# Two Raman lines of MoS₂ in four papers and four calculations

Molybdenum disulfide is a stack of S–Mo–S layers held together by weak forces, and two Raman lines near 380 and 405 cm⁻¹ commonly serve to judge how thick or strained a sample is. In the lower line, E2g, sulfur moves against molybdenum within the layer. In the upper, A1g, only sulfur moves, at right angles to the layer. Four papers report both lines, for samples of very different make.

| quantity | paper | description | value | conditions | method and sample |
| --- | --- | --- | --- | --- | --- |
| A1g Raman mode, out-of-plane sulfur vibration (cm⁻¹) | [1] | A1g out-of-plane | 406.9 | – | Raman spectroscopy; bare hydrothermal MoS2, granular stacked particles |
|  | [2] | A1g (out-of-plane) | 404.8 | – | Raman, 532 nm laser; hydrothermal flower-like powder |
|  | [3] | A1g (abstract gives 410) | 406 | – | Raman spectroscopy, 532 nm; 150 nm RF-sputtered film on Si(100), grown at 400 C |
|  | [4] | A1g (out-of-plane S vibration) | 404 | – | Raman spectroscopy, 532 nm excitation; ALD film on glassy carbon |
| Upper E2g Raman mode, in-plane, Mo against S (cm⁻¹) | [1] | E2g(1) in-plane | 380.8 | – | Raman spectroscopy; bare hydrothermal MoS2, granular stacked particles |
|  | [2] | E12g in-plane Raman mode of MoS2 | 376.6 | – | Raman microscope, 532 nm laser, hydrothermal 2H-MoS2 powder |
|  | [3] | E1_2g | 380 | – | Raman spectroscopy, 532 nm; 150 nm RF-sputtered film on Si(100), grown at 400 C |
|  | [4] | E2g^1 (in-plane) | 382 | – | Raman spectroscopy, 532 nm excitation; ALD film on glassy carbon |

The A1g values lie within 2.9 cm⁻¹ of each other, the E2g values within 5.4 cm⁻¹. The separation of the two lines says more, because a constant calibration offset drops out of it: 26.1 cm⁻¹ in [1], 28.2 in [2], 26 in [3] and 22 in [4].

The small separation in [4] has a likely reason in that paper. It reports 22.3 cm⁻¹ for its thinnest film, about two layers, and 24.1 cm⁻¹ for the next, and reads the increase as a sign of thickness. The tabled pair therefore probably belongs to the thinnest film, as we read it, and its A1g line should lie somewhat below that of a bulk crystal and its E2g line somewhat above.

In [2] the E2g line is the lowest of the four by a clear margin while A1g is not, so neither a constant offset nor heating by the laser, which softens both modes, explains it alone. Adsorbed water, which [2] says acts as p-type doping, should shift mainly A1g. The recipes don't point to missing sulfur, since [2] started with an excess of it and [1], with the higher line, with too little; but the recipe of [1] is for its composite, and a starting mixture doesn't fix what forms. In-plane strain remains a conjecture. The diffraction angles don't test it: the (100) and (110) peaks of [1] and [2] order the in-plane spacings oppositely.

Paper [3] calibrated its instrument on silicon, but photoemission found carbon, oxygen and a little molybdenum oxide on its film, and its abstract gives 410 cm⁻¹ for A1g instead of 406. Its (002) peak, for a film grown at 450 °C, lies at 13.6° against 14.4° to 14.5° in the other papers, a sign of layers further apart than in the bulk. Annealing at 700 °C lowered both lines, which the authors link to better crystal quality, cleaner surfaces or relief of strain. Surroundings matter a little too: in the composite with iron oxide of [1], left out of the table because it isn't pure MoS₂, both lines lie 1 to 2 cm⁻¹ lower, which the authors ascribe to Fe–S bonds and strain, though their account of the photoemission spectra names no Fe–S peak.

No paper can be singled out as the best, so the full measured ranges are the fair target, taken here to hold near room temperature. Paper [4], probably a very thin film, sets the lower end for A1g and the upper end for E2g; without it the ranges would be 404.8 to 406.9 and 376.6 to 380.8 cm⁻¹. Static, harmonic frequencies should lie higher. From memory, both modes soften by roughly 0.01 cm⁻¹ per kelvin, or 2 to 3 cm⁻¹ between the cold crystal and room temperature. That would move both ranges up by as much, and zero-point motion should add a little more of the same sign. The annealing result of [3] pulls the other way, by an unknown amount.

The calculations were made with VASP for the infinite 2H crystal. PBE+D3(BJ) adds a pairwise attraction between atoms to a standard functional, and rev-vdW-DF2 builds the attraction into the correlation energy. r2SCAN was run without a dispersion term; it is expected to describe the bonds within a layer well and to leave the layers too far apart. A phonon run with LDA, at the same cutoff, mesh and smearing, is not in the table and is taken up after it; one with plain PBE did not finish in time. Dielectric response is at hand for PBE+D3(BJ) and LDA only, which does no harm here, as these Raman modes carry no dipole.

| quantity | measured range | PBE+D3(BJ): value, place | rev-vdW-DF2: value, place | r2SCAN: value, place |
| --- | --- | --- | --- | --- |
| A1g Raman mode, out-of-plane sulfur vibration (cm⁻¹) | 404 to 406.9 | 410.3, +3.4 (+0.8 %) | 402.3, −1.7 (−0.4 %) | 410.6, +3.7 (+0.9 %) |
| Upper E2g Raman mode, in-plane, Mo against S (cm⁻¹) | 376.6 to 382 | 380.0, inside | 374.1, −2.5 (−0.7 %) | 381.8, inside |

Range: measured and cited values, without nominal or rough ones where firmer ones exist. Place: inside the range, or computed less its nearer end; for a wide or divided range, computed less its lower / upper end.

Settings of the self-consistent runs (cutoff, k mesh or basis, occupations): all levels: 600 eV, 12×12×3, gaussian 0.03 eV.

Against the measured ranges, PBE+D3(BJ) and r2SCAN are inside for E2g but high for A1g, by 3.4 and 3.7 cm⁻¹, which is more than the papers differ. rev-vdW-DF2 is low for both, by less than they differ. Without [4], r2SCAN would also be 1.0 cm⁻¹ high for E2g, and rev-vdW-DF2 would be 2.5 cm⁻¹ low for A1g, more than the 2.1 cm⁻¹ by which the other three papers differ. As they stand, the ranges therefore rank none of these three. LDA, in a cell 4.8 % smaller than the deposited one, gives 412.9 cm⁻¹ for A1g and 388.2 cm⁻¹ for E2g, about 6 cm⁻¹ above both ranges and further out than any tabled level.

The shift to static frequencies would bring PBE+D3(BJ) and r2SCAN to within 2 cm⁻¹ of the A1g range and leave rev-vdW-DF2 roughly 4 to 6 cm⁻¹ short of both. It would also bring LDA to about 3 to 4 cm⁻¹ above both, nearer than rev-vdW-DF2, but its size is only recalled. The 410 cm⁻¹ in the abstract of [3], if right, would favour PBE+D3(BJ) and r2SCAN. So would an infrared band: [2] reports a Mo–S absorption at 465 cm⁻¹, though it gives the range of its infrared measurement as 500 to 4000 cm⁻¹, so the value needs some caution. If this is the A2u mode, with molybdenum and sulfur moving against each other across the layer, PBE+D3(BJ) gives 463.7, r2SCAN 468.1, LDA 470.7 and rev-vdW-DF2 457.1 cm⁻¹. These hints lean against the frequencies of rev-vdW-DF2 without settling the matter, and they don't separate PBE+D3(BJ) from r2SCAN. The cell of rev-vdW-DF2, on the other hand, is the closest to the deposited one: c is 12.34 Å against 12.32 Å, with 12.07 Å for LDA, 12.09 Å for PBE+D3(BJ) and 12.96 Å for r2SCAN.

The computed separations are 30.3 cm⁻¹ with PBE+D3(BJ), 28.8 with r2SCAN and 28.2 with rev-vdW-DF2, at or above the top of the tabled values. Bulk crystals are usually given, as we recall, near 25 cm⁻¹. The values of [1] and [3] lie close to that, and warming lowers both lines about alike, so these three levels probably spread the lines too far; LDA, though high on both lines, separates them by 24.7 cm⁻¹. The case isn't closed, since [2] reaches the value of rev-vdW-DF2 and the abstract of [3] would give 30 cm⁻¹.

The r2SCAN run first relaxes the cell (`ISIF = 3`), then displaces atoms by 0.015 Å both ways (`IBRION = 6`, `NFREE = 2`). A1g is line 3 of the frequency list and E2g is the pair in lines 5 and 6.

Input file:

```
=== INCAR.step1 ===
  PREC = Accurate
  ENCUT = 600
  EDIFF = 1E-8
  ISMEAR = 0
  SIGMA = 0.03
  LREAL = False
  LASPH = True
  NELM = 80
  ALGO = Normal
  ISIF = 3
  LWAVE = False
  LCHARG = False
  METAGGA = R2SCAN
  LMIXTAU = True
  KPAR = 2
  IBRION = 2
  NSW = 40
  EDIFFG = -0.002
=== INCAR.step2 ===
  PREC = Accurate
  ENCUT = 600
  EDIFF = 1E-8
  ISMEAR = 0
  SIGMA = 0.03
  LREAL = False
  LASPH = True
  NELM = 80
  ALGO = Normal
  ISIF = 2
  LWAVE = False
  LCHARG = False
  METAGGA = R2SCAN
  LMIXTAU = True
  KPAR = 2
  IBRION = 6
  NFREE = 2
  POTIM = 0.015
  NSW = 1
=== KPOINTS ===
Automatic mesh
0
Gamma
  12 12 3
=== POSCAR at the start ===
MoS2
1.0
    3.1853172828      0.0000000000      0.0000000000
   -1.5926586414      2.7585656860      0.0000000000
    0.0000000000      0.0000000000     12.9642686655
  Mo              S
     2     4
Direct
     0.3333333332999970    0.6666666667000030    0.2500000000000000
     0.6666666667000030    0.3333333332999970    0.7500000000000000
     0.3333333332999970    0.6666666667000030    0.6302507160050510
     0.6666666667000030    0.3333333332999970    0.1302507160050510
     0.3333333332999970    0.6666666667000030    0.8697492839949490
     0.6666666667000030    0.3333333332999970    0.3697492839949490
=== PAW datasets ===
Mo_sv S (PBE set)
[the cell comes from an earlier relaxation]
```

Run as:

```
cp INCAR.step1 INCAR
mpirun -np 2 vasp_std > vasp.out
cp CONTCAR POSCAR
cp INCAR.step2 INCAR
mpirun -np 2 vasp_std > vasp.out
```

Printed output ([...] marks what is left out):

```
--- OSZICAR ---
[last line of the first step]
   1 F= -.90083331E+02 E0= -.90083331E+02  d E =-.900833E+02
--- OUTCAR ---
 The point group associated with its full space group is D_6h.
 Subroutine INISYM returns: Found 24 space group operations
 Found     38 irreducible k-points:
[...]
   1 f  =   14.086029 THz    88.505133 2PiTHz  469.859367 cm-1    58.255111 meV
   2 f  =   14.032873 THz    88.171140 2PiTHz  468.086251 cm-1    58.035272 meV
   3 f  =   12.309793 THz    77.344713 2PiTHz  410.610509 cm-1    50.909192 meV
   4 f  =   12.245749 THz    76.942312 2PiTHz  408.474229 cm-1    50.644327 meV
   5 f  =   11.445411 THz    71.913638 2PiTHz  381.777817 cm-1    47.334395 meV
   6 f  =   11.445411 THz    71.913638 2PiTHz  381.777817 cm-1    47.334395 meV
   7 f  =   11.443230 THz    71.899937 2PiTHz  381.705079 cm-1    47.325377 meV
   8 f  =   11.443230 THz    71.899937 2PiTHz  381.705079 cm-1    47.325377 meV
   9 f  =    8.512706 THz    53.486912 2PiTHz  283.953321 cm-1    35.205709 meV
  10 f  =    8.512706 THz    53.486912 2PiTHz  283.953321 cm-1    35.205709 meV
  11 f  =    8.478921 THz    53.274634 2PiTHz  282.826374 cm-1    35.065985 meV
  12 f  =    8.478921 THz    53.274634 2PiTHz  282.826374 cm-1    35.065985 meV
  13 f  =    1.043807 THz     6.558431 2PiTHz   34.817644 cm-1     4.316836 meV
  14 f  =    0.645902 THz     4.058320 2PiTHz   21.544962 cm-1     2.671234 meV
  15 f  =    0.645902 THz     4.058320 2PiTHz   21.544962 cm-1     2.671234 meV
  16 f/i=    0.000053 THz     0.000331 2PiTHz    0.001757 cm-1     0.000218 meV
  17 f/i=    0.000053 THz     0.000331 2PiTHz    0.001757 cm-1     0.000218 meV
  18 f/i=    0.000332 THz     0.002084 2PiTHz    0.011063 cm-1     0.001372 meV
```

The run used 1.5 h of wall time (3.1 h of CPU time) on 2 MPI ranks of Intel Xeon 6975P-C (Granite Rapids), shared host; peak memory 1.3 GiB.

With rev-vdW-DF2 the E2g pair stands in lines 7 and 8, just below its infrared partner; only the eigenvectors tell them apart. The four phonon runs took from 28 min to 3.1 h of CPU time, on shared and unlike processors.

The input:

```
=== INCAR.step1 ===
SYSTEM = MoS2
PREC = Accurate
ENCUT = 600
EDIFF = 1E-8
ISMEAR = 0
SIGMA = 0.03
LREAL = .FALSE.
LASPH = .TRUE.
NELM = 80
ALGO = Fast
ISIF = 3
LWAVE = .FALSE.
LCHARG = .FALSE.
GGA = MK
LUSE_VDW = .TRUE.
AGGAC = 0.0
PARAM1 = 0.1234
PARAM2 = 0.711357
ZAB_VDW = -1.8867
KPAR = 2
IBRION = 2
NSW = 40
EDIFFG = -0.002
=== INCAR.step2 ===
SYSTEM = MoS2
PREC = Accurate
ENCUT = 600
EDIFF = 1E-8
ISMEAR = 0
SIGMA = 0.03
LREAL = .FALSE.
LASPH = .TRUE.
NELM = 80
ALGO = Fast
ISIF = 2
LWAVE = .FALSE.
LCHARG = .FALSE.
GGA = MK
LUSE_VDW = .TRUE.
AGGAC = 0.0
PARAM1 = 0.1234
PARAM2 = 0.711357
ZAB_VDW = -1.8867
KPAR = 2
IBRION = 6
NFREE = 2
POTIM = 0.015
NSW = 1
=== KPOINTS ===
Automatic mesh
0
G
  12 12 3
  0 0 0
=== POSCAR at the start ===
MoS2
1.0
    3.1675334954      0.0000000000      0.0000000000
   -1.5837667477      2.7431644744      0.0000000000
    0.0000000000      0.0000000000     12.3421891146
  Mo              S
     2     4
Direct
     0.3333333332999970    0.6666666667000030    0.2500000000000000
     0.6666666667000030    0.3333333332999970    0.7500000000000000
     0.3333333332999970    0.6666666667000030    0.6228959122189863
     0.6666666667000030    0.3333333332999970    0.1228959122189863
     0.3333333332999970    0.6666666667000030    0.8771040877810137
     0.6666666667000030    0.3333333332999970    0.3771040877810137
=== PAW datasets ===
Mo_sv S (PBE set)
[the cell comes from an earlier relaxation]
```

Command:

```
cp INCAR.step1 INCAR
mpirun -np 2 vasp_std > vasp.out
cp CONTCAR POSCAR
cp INCAR.step2 INCAR
mpirun -np 2 vasp_std > vasp.out
```

Output ([...] marks what is left out):

```
--- OSZICAR ---
[last line of the first step]
   3 F= -.33601495E+02 E0= -.33601495E+02  d E =-.860027E-06
--- OUTCAR ---
 The point group associated with its full space group is D_6h.
 Subroutine INISYM returns: Found 24 space group operations
 Found     38 irreducible k-points:
[...]
   1 f  =   13.832267 THz    86.910694 2PiTHz  461.394750 cm-1    57.205632 meV
   2 f  =   13.704813 THz    86.109877 2PiTHz  457.143340 cm-1    56.678525 meV
   3 f  =   12.061975 THz    75.787626 2PiTHz  402.344187 cm-1    49.884299 meV
   4 f  =   11.877952 THz    74.631374 2PiTHz  396.205833 cm-1    49.123240 meV
   5 f  =   11.220613 THz    70.501194 2PiTHz  374.279379 cm-1    46.404708 meV
   6 f  =   11.220613 THz    70.501194 2PiTHz  374.279379 cm-1    46.404708 meV
   7 f  =   11.215844 THz    70.471227 2PiTHz  374.120292 cm-1    46.384984 meV
   8 f  =   11.215844 THz    70.471227 2PiTHz  374.120292 cm-1    46.384984 meV
   9 f  =    8.389974 THz    52.715762 2PiTHz  279.859414 cm-1    34.698130 meV
  10 f  =    8.389974 THz    52.715762 2PiTHz  279.859414 cm-1    34.698130 meV
  11 f  =    8.315468 THz    52.247626 2PiTHz  277.374155 cm-1    34.389997 meV
  12 f  =    8.315468 THz    52.247626 2PiTHz  277.374155 cm-1    34.389997 meV
  13 f  =    1.671949 THz    10.505168 2PiTHz   55.770232 cm-1     6.914624 meV
  14 f  =    0.955707 THz     6.004886 2PiTHz   31.878966 cm-1     3.952486 meV
  15 f  =    0.955707 THz     6.004886 2PiTHz   31.878966 cm-1     3.952486 meV
  16 f/i=    0.000052 THz     0.000330 2PiTHz    0.001750 cm-1     0.000217 meV
  17 f/i=    0.000052 THz     0.000330 2PiTHz    0.001750 cm-1     0.000217 meV
  18 f/i=    0.000205 THz     0.001290 2PiTHz    0.006849 cm-1     0.000849 meV
```

The run used 50 min of wall time (1.7 h of CPU time) on 2 MPI ranks of Intel Xeon Platinum 8488C (Sapphire Rapids), shared host; peak memory 1.3 GiB.

That near-coincidence means that E2g hardly depends on whether neighbouring layers vibrate in step or in opposition: the two partners differ by at most 0.5 cm⁻¹ at every level. The low E2g of rev-vdW-DF2 then most likely comes from softer forces within the layer, although its Mo–S distance, 2.409 Å, is almost that of r2SCAN, 2.407 Å.

A1g is different. Here the sulfur planes facing each other across the gap move in opposition, while in the silent B2u mode they move together. A1g lies above B2u by 9.0 cm⁻¹ with PBE+D3(BJ), 6.1 with rev-vdW-DF2 and 2.1 with r2SCAN. The gaps, 2.914, 3.034 and 3.377 Å, widen in that order, as weaker coupling would suggest, but LDA breaks the pattern, with 4.4 cm⁻¹ at a gap of 2.928 Å, so the functionals also differ in the forces they give at nearly the same gap. PBE+D3(BJ) and r2SCAN thus reach nearly the same A1g frequency by different routes, one with stronger coupling between the layers, the other with stiffer layers that hardly couple.

Not tabled: 1 value judged unlike the model in sample, phase or kind, or repeated from another paper.

The papers:

[1] "Interfacial Charge Transfer Effects of MoS2/α-Fe2O3 Nano-Heterojunction and Efficient Photocatalytic Hydrogen Evolution under Visible-Light Irradiation" (2023, doi:10.3390/nano13202763)  
[2] "Highly Selective NH3 Sensor Based on MoS2/WS2 Heterojunction" (2023, doi:10.3390/nano13121835)  
[3] "A thin film efficient pn-junction thermoelectric device fabricated by self-align shadow mask" (2020, doi:10.1038/s41598-020-57991-y)  
[4] "MoS2 with Controlled Thickness for Electrocatalytic Hydrogen Evolution" (2021, doi:10.1186/s11671-021-03596-x)
